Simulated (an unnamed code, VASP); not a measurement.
## BAs: VASP beside the unnamed code

One calculation is typed for both programs; each brings its own data sets. How far apart do they land? The cell is taken from a series of runs on this material, whose earlier steps may have relaxed, scaled, displaced or heated it; both programs get it as it stands.

Program: the unnamed code. Level of theory: plane waves, with VASP 6.6.1 beside it; LDA. Results are calculated unless marked as measured.

## (1) Set-up

It takes space group F-43m (No. 216, cubic). Conventional cell: a = 4.777 Å, b = 4.777 Å, c = 4.777 Å, α = 90.00°, β = 90.00°, γ = 90.00°. B has 4 As at 2.07 Å nearest. As has 4 B at 2.07 Å nearest. Farther neighbours are not listed.

As a file:

```xyz
2
Lattice="-1.6889 -0.9751 2.7580 1.6889 -0.9751 2.7580 0.0000 1.9502 2.7580" Properties=species:S:1:pos:R:3 pbc="T T T"
B     0.0000    0.0000    0.0000
As    0.0000    0.0000    6.2055
```

## (2) VASP: single point, LDA, pair 1

A single point takes one fixed geometry, so differences don't come from the geometry; what else differs is listed under the comparison.

Lines of VASP's logs that name or quote its potential files are left out.

INCAR

```
SYSTEM = BAs
PREC = Accurate
ENCUT = 420
EDIFF = 1E-06
NELM = 120
ISMEAR = 0
SIGMA = 0.01
LREAL = .FALSE.
ALGO = Normal
GGA = PW92
NBANDS = 10
LORBIT = 11
LWAVE = .FALSE.
LCHARG = .FALSE.
ISIF = 2
LASPH = .TRUE.
GGA_COMPAT = .FALSE.
EFERMI = MIDGAP
```

POSCAR

```
BAs
1.0
   -1.6889245477     -0.9751010423      2.7580022373
    1.6889245477     -0.9751010423      2.7580022373
    0.0000000000      1.9502020845      2.7580022373
B As
1 1
Direct
    0.0000000000      0.0000000000      0.0000000000
    0.7500000000      0.7500000000      0.7500000000
```

KPOINTS

```
Automatic mesh
0
Gamma
6 6 6
0 0 0
```

PAW data sets: B and As (LDA family, release 64).

Started as:

```console
$ mpirun -np 1 vasp_std
```

Numbers of over 12 decimals in the logs are rounded to 6 here.

What it wrote:

```text
[banner, memory and clock lines left out]
running    1 mpi-ranks, on    1 nodes
 distrk:  each k-point on    1 cores,    1 groups
 distr:  one band on    1 cores,    1 groups

 POSCAR found type information on POSCAR B As
 POSCAR found :  2 types and       2 ions
|                                                                             |
|               ----> ADVICE to this user running VASP <----                  |
|                                                                             |
|     You enforced a specific xc type in the INCAR file but a different       |
|     [... a line on the potential file left out ...]
|     I HOPE YOU KNOW WHAT YOU ARE DOING!                                     |
|                                                                             |

 LDA part: xc-table for (Slater(with rela. corr.)+PW92), standard interpolation
 POSCAR, INCAR and KPOINTS ok, starting setup
 FFT: planning ... GRIDC
 FFT: planning ... GRID_SOFT
 FFT: planning ... GRID
 WAVECAR not read
 entering main loop
       N       E                     dE             d eps       ncg     rms          rms(c)
DAV:   1     0.100443124555E+02    0.10044E+02   -0.37702E+03   320   0.629E+02
DAV:   2    -0.129028868338E+02   -0.22947E+02   -0.21993E+02   448   0.989E+01
DAV:   3    -0.136291412969E+02   -0.72625E+00   -0.72501E+00   364   0.172E+01
DAV:   4    -0.136315444354E+02   -0.24031E-02   -0.24030E-02   396   0.117E+00
DAV:   5    -0.136315479917E+02   -0.35562E-05   -0.35562E-05   378   0.442E-02    0.501E+00
DAV:   6    -0.129966213264E+02    0.63493E+00   -0.17608E+00   336   0.571E+00    0.237E+00
DAV:   7    -0.129158683653E+02    0.80753E-01   -0.19432E-01   382   0.235E+00    0.888E-01
DAV:   8    -0.129024514319E+02    0.13417E-01   -0.24873E-02   348   0.868E-01    0.101E-01
DAV:   9    -0.129024787551E+02   -0.27323E-04   -0.72654E-04   362   0.179E-01    0.576E-02
DAV:  10    -0.129024868131E+02   -0.80580E-05   -0.85138E-05   348   0.551E-02    0.136E-02
DAV:  11    -0.129024883016E+02   -0.14885E-05   -0.16256E-06   374   0.919E-03    0.124E-02
DAV:  12    -0.129024881281E+02    0.17350E-06   -0.78875E-07   210   0.401E-03
   1 F= -.12902488E+02 E0= -.12902488E+02  d E =0.000000E+00
```

Hardware: 1 MPI rank of Intel Xeon Platinum 8488C (Sapphire Rapids), shared host.

From OUTCAR (step 2):

```text
ion  position               nearest neighbor table
   1  0.000  0.000  0.000-   2 2.07   2 2.07   2 2.07   2 2.07
   2  0.750  0.750  0.750-   1 2.07   1 2.07   1 2.07   1 2.07

  LATTYP: Found a face centered cubic cell.
 ALAT       =     4.7770000024

 Subroutine GETGRP returns: Found 24 space group operations
 (whereof 24 operations were pure point group operations)

The static configuration has the point symmetry T_d .

 Found     16 irreducible k-points:

   k-points           NKPTS =     16   k-points in BZ     NKDIM =     16   number of bands    NBANDS=     10

   dimension x,y,z NGX =    24 NGY =   24 NGZ =   24
   dimension x,y,z NGXF=    48 NGYF=   48 NGZF=   48

   ENCUT  =  420.0 eV  30.87 Ry    5.56 a.u.   5.64  5.64  5.64*2*pi/ulx,y,z

   NELECT =       8.0000    total number of electrons

 k-points in reciprocal lattice and weights: Automatic mesh
   0.00000000  0.00000000  0.00000000       0.005
   0.16666667 -0.00000000 -0.00000000       0.037
   0.33333333 -0.00000000 -0.00000000       0.037
   0.50000000 -0.00000000 -0.00000000       0.019
   0.16666667  0.16666667 -0.00000000       0.028
   0.33333333  0.16666667  0.00000000       0.111
   0.50000000  0.16666667 -0.00000000       0.111
  -0.33333333  0.16666667  0.00000000       0.111
  -0.16666667  0.16666667  0.00000000       0.056
[...]
-0.33333333  0.33333333  0.16666667       0.111
  -0.33333333  0.50000000  0.16666667       0.056

 average (electrostatic) potential at core
       1 -31.9400       2 -51.9966

 E-fermi :   6.7770

 k-point     1 :       0.0000    0.0000    0.0000
  band No.  band energies     occupation
      1      -9.2129      2.00000
      2       6.1650      2.00000
      3       6.1650      2.00000
      4       6.1650      2.00000
      5       9.4134      0.00000
      6       9.4134      0.00000
      7       9.4134      0.00000
      8      10.8570      0.00000
      9      15.5205      0.00000
    ...

 k-point     2 :       0.1667   -0.0000   -0.0000
  band No.  band energies     occupation
      1      -8.7615      2.00000
      2       3.2193      2.00000
      3       5.4841      2.00000
      4       5.4841      2.00000
      5       9.4385      0.00000
      6      10.2964      0.00000
      7      10.2964      0.00000
      8      12.7740      0.00000
      9      16.9456      0.00000
    ...

 k-point     3 :       0.3333   -0.0000   -0.0000
  band No.  band energies     occupation
      1      -7.5007      2.00000
      2      -0.5536      2.00000
      3       4.6523      2.00000
      4       4.6523      2.00000
      5       9.0192      0.00000
      6      10.9598      0.00000
      7      10.9598      0.00000
      8      14.7039      0.00000
      9      17.4735      0.00000
    ...

  Total       -0.5407145     -0.5407145     -0.5407145     -0.0000000      0.0000000      0.0000000
  in kB      -31.7887057    -31.7887057    -31.7887057     -0.0000000      0.0000000      0.0000000
  external PRESSURE =     -31.7887057 kB  Pullay stress =       0.0000000 kB

  energy-cutoff  :      420.00
  volume of cell :       27.25
      direct lattice vectors                 reciprocal lattice vectors
    -1.688924548 -0.975101042  2.758002237    -0.296046381 -0.170922458  0.120860429
     1.688924548 -0.975101042  2.758002237     0.296046381 -0.170922458  0.120860429
     0.000000000  1.950202085  2.758002237     0.000000000  0.341844915  0.120860429

 POSITION                                       TOTAL-FORCE (eV/Angst)
 -----------------------------------------------------------------------------------
      0.00000      0.00000      0.00000         0.000000      0.000000     -0.000000
      0.00000     -0.00000      6.20551        -0.000000     -0.000000      0.000000
 -----------------------------------------------------------------------------------
    total drift:                                0.000000     -0.000000     -0.000000

  FREE ENERGIE OF THE ION-ELECTRON SYSTEM (eV)
  ---------------------------------------------------
  free  energy   TOTEN  =       -12.9024881281 eV

  energy  without entropy=      -12.9024881281  energy(sigma->0) =      -12.90248813

 total charge
# of ion       s       p       d       tot
------------------------------------------
    1        0.648   1.183   0.000   1.832
    2        1.178   1.678   0.086   2.942
--------------------------------------------------
tot          1.826   2.861   0.086   4.773

[... 3 further parts left out ...]
```

The gap is read on the k-mesh alone, so it is an upper bound where the band edges lie off the mesh.

## (3) the unnamed code: single point, LDA, pair 1

The unnamed code runs on its default PAW (the set named soft_2) files.

The same cell, functional (in two slightly different forms) and mesh now go to the unnamed code, which takes its cutoff from its data sets.

input.yaml

```yaml
crystal:
  lattice:
    - [-1.6889245477, -0.9751010423, 2.7580022373]
    - [1.6889245477, -0.9751010423, 2.7580022373]
    - [0.0, 1.9502020845, 2.7580022373]
  atoms:
    - { symbol: B, position: [0.0, 0.0, 0.0] }
    - { symbol: As, position: [0.75, 0.75, 0.75] }
kpoints:
  mp_grid: { grid: [6, 6, 6] }
hamiltonian:
  xc: lda
scf:
  occupations: { method: fixed }
  n_extra_bands: 30
output:
  wannier:
    kmesh: [12, 12, 12]
    projections:
      - { species: As, l: p, shell: 4 }
      - { species: B, l: s, shell: 2 }
      - { species: B, l: p, shell: 2 }
    minimise: false
    seedname: w
    disentanglement: { window: [1.95, 23.1], frozen_window: [1.95, 14.97] }
```

Started as:

```console
$ dft run input.yaml --threads 8 --pin off --max-ram 18432MiB --backend cpu --events-out ev --progress --plain --runs-dir out
```

What it wrote:

```text
scf.n_extra_bands = 30 over 9 filled bands (N_el = 18.0): the run solves 39 bands
Engine: dft, aarch64-unknown-linux-gnu
Pseudopotentials: kind: paw
Pseudopotential: B, paw, valence charge 3, recommended cutoff 420 eV (normal), B.paw
Pseudopotential: As, paw, valence charge 15, recommended cutoff 420 eV (normal), As.paw
Functional definition: SPW92
  exchange = slater_x
  correlation = pw_c
Crystal: 2 atoms, lattice volume = 27.252 Å³
Basis set: ecut = 420 eV, 531 PW (Γ)
Bands: 39, of which v1, the nominal top of the filled ones, is band 9 counted from 1 (8 counted from 0)
Symmetry: 24 space group operations
Space group: F-43m (ITA 216), of the structure as read, at distance tolerance 3.0e-5 Å
k-points: 16 of 216 (time reversal used)
Non-local potential: B, projectors of the file, l = 0: 2, l = 1: 2, l = 2: 1
Non-local potential: As, projectors of the file, l = 0: 2, l = 1: 2, l = 2: 3, l = 3: 1
PAW form: soft (Blöchl's): semilocal exchange-correlation on the pseudo side does not see the compensation charge
PAW frozen core: B, regenerated for the run's functional, and the local potential with it (the file was generated under x = pbe(κ = 0.804, μ = 0.219515), c = pbe(β = 0.066725))
PAW frozen core: As, regenerated for the run's functional, and the local potential with it (the file was generated under x = pbe(κ = 0.804, μ = 0.219515), c = pbe(β = 0.066725))
PAW one-centre angular grid: B, 110 points (default); XC on 64 Gauss nodes
PAW one-centre angular grid: As, 590 points (default); XC on 64 Gauss nodes
Initial density: superposition of atomic densities (neutral atoms: chi_scale 0, normalization atom), corrected by the library's trained network
Initial wavefunctions: pseudopotential atomic-orbital guess
Functional: x = slater, c = lda
SCF iter   1: F=—  HF=-4923.504919 eV  |F-HF|=—  |Δ(HF+E_count)|=         —  Δρ=7.09e-3  dr2=1.37e-2  ethr=1.77e-3  ⟨swp⟩=4.0  Hψ=2261  notcnv=0  defer=397
preconditioner: auto → none  [insulator: Δε(μ)=1.226 eV  Ē_g=35.753 eV  n_scr=8 (ndim 8)  ℏωp=20.1 eV  f_vac=0.001  ε∞_Penn≈1.3]
SCF iter   2: F=—  HF=-4923.500699 eV  |F-HF|=—  |Δ(HF+E_count)|=   4.22e-3  Δρ=2.12e-3  dr2=7.61e-4  ethr=7.63e-5  ⟨swp⟩=1.2  Hψ=759  notcnv=0  defer=436
SCF iter   3: F=—  HF=-4923.500346 eV  |F-HF|=—  |Δ(HF+E_count)|=   3.53e-4  Δρ=1.04e-3  dr2=1.25e-4  ethr=4.23e-6  ⟨swp⟩=2.0  Hψ=427  notcnv=0  defer=442
SCF iter   4: F=—  HF=-4923.500319 eV  |F-HF|=—  |Δ(HF+E_count)|=   2.74e-5  Δρ=3.52e-4  dr2=1.30e-5  ethr=6.93e-7  ⟨swp⟩=1.0  Hψ=245  notcnv=0  defer=393
SCF iter   5: F=—  HF=-4923.500317 eV  |F-HF|=—  |Δ(HF+E_count)|=   1.59e-6  Δρ=5.62e-5  dr2=3.57e-7  ethr=7.21e-8  ⟨swp⟩=2.2  Hψ=380  notcnv=0  defer=379
SCF iter   6: F=-4923.500317 eV  HF=-4923.500317 eV  |F-HF|=5.51e-10  |Δ(HF+E_count)|=   3.81e-9  Δρ=4.90e-6  dr2=2.32e-9  ethr=5.56e-10  ⟨swp⟩=9.8  Hψ=3931  notcnv=0
SCF 1 converged in 6 iterations: F = -4923.500317 eV  dr2 = 2.32e-9
  greatest PAW one-centre occupation: 0.999 electrons in one spin orbital (limit 2), on the As atom at site 1 (counted from 0), in its partial waves of l = 2
NSCF: frozen V_eff on 75 k-points
the Wannier pass solved 75 of the 1728 points of its mesh, and has the states at the others by symmetry: states obtained by the crystal's operations at points that were solved too leave a residual of 4.69e-13 eV (read by the count's bands and the next), within 5.56e-6 eV
SCF converged after 6 iterations
Free energy (F): -4923.500317 eV
Harris-Foulkes:  -4923.500317 eV  (|F-HF|=5.51e-10)
Internal energy: -4923.500317 eV  (E = F + TS)
E sigma→0 (E₀):  -4923.500317 eV
Fermi energy:    10.846705 eV
--- Per-component energies (eV) ---
  E_band       = -216.122011
  E_kinetic    = 152.713910
  E_local      = -1703.193127  (includes V_loc(G=0)·N_el)
  E_nonlocal   = -652.022264
  E_hartree    = 941.560353
  E_xc         = -111.066748
  E_vxc        = -117.903460  (∫ρ·V_xc dr)
  E_paw        = -1827.838517  (= ΣΔE_a)
  E_vpaw       = 221.161732  (= ΣTr[D̂ρ^β])
  E_aug_tail   = 0.000008  (compensation charges beyond the density's cutoff)
  E_ewald      = -1725.774996
  E_core_change = 2.121064  (= ΣΔE_core)
  E_smearing   = -0.000000  (= −TS)
  E_closure    = -0.000000  (closes the sum)
  Σ components = -4923.500317   (vs F -4923.500317, Δ=0.00e0)
--- Band table (eV; the first three rows and the last of 16) ---
  k-point 0: bands = [... 5 lower, -4.5470, 10.8467, 10.8467, 10.8467, 14.0971, 14.0971, 14.0971, 15.4934, ... 26 higher]
  k-point 1: bands = [... 5 lower, -4.0959, 7.8988, 10.1668, 10.1668, 14.1066, 14.9811, 14.9811, 17.4418, ... 26 higher]
  k-point 2: bands = [... 5 lower, -2.8369, 4.1309, 9.3357, 9.3357, 13.6827, 15.6504, 15.6504, 19.4008, ... 26 higher]
  k-point 15: bands = [... 5 lower, -0.3135, 2.7696, 5.6916, 5.8847, 14.6011, 14.7455, 19.4649, 19.6312, ... 26 higher]
```

Wall time 3.4 s (8 threads of Arm Neoverse V2, shared host); peak memory 1 GiB.

In the SCF lines HF is the Harris–Foulkes energy and dr2 the Hartree energy of the density residual, in eV; the loop may stop once dr2 is under the threshold and the program's other checks hold. Hψ counts applications of the Hamiltonian.

## (4) Comparison

Known differences besides the potentials themselves: fixed occupations in the unnamed code, narrow Gaussian smearing in VASP; the data sets hold 18 valence electrons in the unnamed code (on its default PAW (the set named soft_2) files) and 8 in VASP; VASP's log shows a relativistic correction to its local exchange, the unnamed code's none. Total energies have different zeros and are not compared.

Compared:

| quantity | unnamed code | VASP | difference |
| --- | --- | --- | --- |
| gap on the k mesh (eV) | 1.228 | 1.224 | +0.004 |

A gap on the mesh is an upper bound, since the band edges may lie between its points.

## (5) VASP: single point, LDA, pair 2

With cell and atoms fixed, the geometry can't cause a difference; cores, projectors, grids and the points listed under the comparison can.

INCAR: that of step 2 with these lines changed.

```diff
@@ -2,7 +2,7 @@
 PREC = Accurate
-ENCUT = 420
+ENCUT = 500
 EDIFF = 1E-06
 NELM = 120
-ISMEAR = 0
-SIGMA = 0.01
+ISMEAR = -1
+SIGMA = 0.02
 LREAL = .FALSE.
```

POSCAR is that of step 2.

KPOINTS

```
Automatic mesh
0
Gamma
8 8 8
0 0 0
```

Started as:

```console
$ mpirun -np 1 vasp_std
```

What it wrote:

```text
[banner, memory and clock lines left out]
running    1 mpi-ranks, on    1 nodes
[...]
[... a notice as in an earlier step ...]

 LDA part: xc-table for (Slater(with rela. corr.)+PW92), standard interpolation
 POSCAR, INCAR and KPOINTS ok, starting setup
[...]
entering main loop
       N       E                     dE             d eps       ncg     rms          rms(c)
DAV:   1     0.102598890724E+02    0.10260E+02   -0.35641E+03   580   0.671E+02
DAV:   2    -0.129782717302E+02   -0.23238E+02   -0.22321E+02   828   0.108E+02
DAV:   3    -0.136416907818E+02   -0.66342E+00   -0.66239E+00   686   0.174E+01
DAV:   4    -0.136433729089E+02   -0.16821E-02   -0.16820E-02   748   0.100E+00
[...]
DAV:  10    -0.129194273105E+02   -0.74420E-05   -0.85858E-05   638   0.560E-02    0.135E-02
DAV:  11    -0.129194287359E+02   -0.14253E-05   -0.15955E-06   682   0.930E-03    0.123E-02
DAV:  12    -0.129194285725E+02    0.16343E-06   -0.80170E-07   372   0.401E-03
   1 F= -.12919429E+02 E0= -.12919429E+02  d E =-.870507E-14
```

Hardware: 1 MPI rank of Intel Xeon Platinum 8488C (Sapphire Rapids), shared host.

From OUTCAR (step 5):

```text
  Total       -0.5469834     -0.5469834     -0.5469834     -0.0000000      0.0000000      0.0000000
  in kB      -32.1572592    -32.1572592    -32.1572592     -0.0000000      0.0000000      0.0000000
  external PRESSURE =     -32.1572592 kB  Pullay stress =       0.0000000 kB

 POSITION                                       TOTAL-FORCE (eV/Angst)
 -----------------------------------------------------------------------------------
      0.00000      0.00000      0.00000         0.000000      0.000000      0.000000
      0.00000     -0.00000      6.20551        -0.000000     -0.000000     -0.000000
 -----------------------------------------------------------------------------------
    total drift:                               -0.000000      0.000000      0.000000

  FREE ENERGIE OF THE ION-ELECTRON SYSTEM (eV)
  ---------------------------------------------------
  free  energy   TOTEN  =       -12.9194285725 eV

  energy  without entropy=      -12.9194285725  energy(sigma->0) =      -12.91942857

[... 3 further parts left out ...]
[key lines of the parts left out:]
E-fermi :   6.7295
```

The run ends at a pressure of -3.22 GPa.

## (6) the unnamed code: single point, LDA, pair 2

The same cell, functional (in two slightly different forms), mesh and smearing now go to the unnamed code, which takes its cutoff from its data sets.

The cell is taken from a series of runs on this material, whose earlier steps may have relaxed, scaled, displaced or heated it; both programs get it as it stands.

input.yaml, the sections that differ from step 3:

```yaml
kpoints:
  mp_grid: { grid: [8, 8, 8] }
scf:
  occupations: { method: fermi_dirac, width: 0.02 }
  n_extra_bands: 4
output:
  eigenvalues: true
  forces: true
  stress: true
# crystal, hamiltonian: as in step 3
```

Started as:

```console
$ dft run input.yaml --threads 8 --pin off --max-ram 18432MiB --backend cpu --events-out ev --progress --plain --runs-dir out
```

What it wrote:

```text
[...]
Crystal: 2 atoms, lattice volume = 27.252 Å³
Basis set: ecut = 420 eV, 531 PW (Γ)
Bands: 13, of which v1, the nominal top of the filled ones, is band 9 counted from 1 (8 counted from 0)
Symmetry: 24 space group operations
[...]
k-points: 29 of 512 (time reversal used)
[...]
--- Band table (eV; the first three rows and the last of 29) ---
  k-point 0: bands = [... 5 lower, -4.5503, 10.8415, 10.8415, 10.8415, 14.0943, 14.0943, 14.0943, 15.4883]
  k-point 1: bands = [... 5 lower, -4.2952, 8.8845, 10.4044, 10.4044, 14.1948, 14.6690, 14.6690, 16.7611]
  k-point 2: bands = [... 5 lower, -3.5532, 5.9213, 9.6964, 9.6964, 13.8744, 15.4668, 15.4668, 18.6497]
  k-point 28: bands = [... 5 lower, -0.2758, 2.9178, 5.3445, 5.6415, 16.0407, 16.6952, 17.5480, 17.8900]
[key lines of the parts left out:]
SCF converged after 6 iterations
Free energy (F): -4923.516982 eV
Fermi energy:    11.406448 eV
P = ⅓ Tr σ = -3.9281 GPa (-39.281 kbar)
```

Elapsed: 0.32 s, on 8 threads of Arm Neoverse V2, shared host; peak memory 0.3 GiB.

The run ends at a pressure of -3.93 GPa.

(Continued in part 2 of 2.)

[Lines on the potential files, build, host, timing and source positions are cut from VASP's logs without a mark.]

[Logs are printed without paths, hosts, clocks, repeated set-up lines and the standing remarks that a program may print on its own settings, such as how far it seeks lower states.]

[Hosts, paths, dates, database ids (printed as entryN), source tags and the programs' standing remarks are cut or masked in the printed files.]

[VASP runs that did not converge can be left out without a line of their own.]
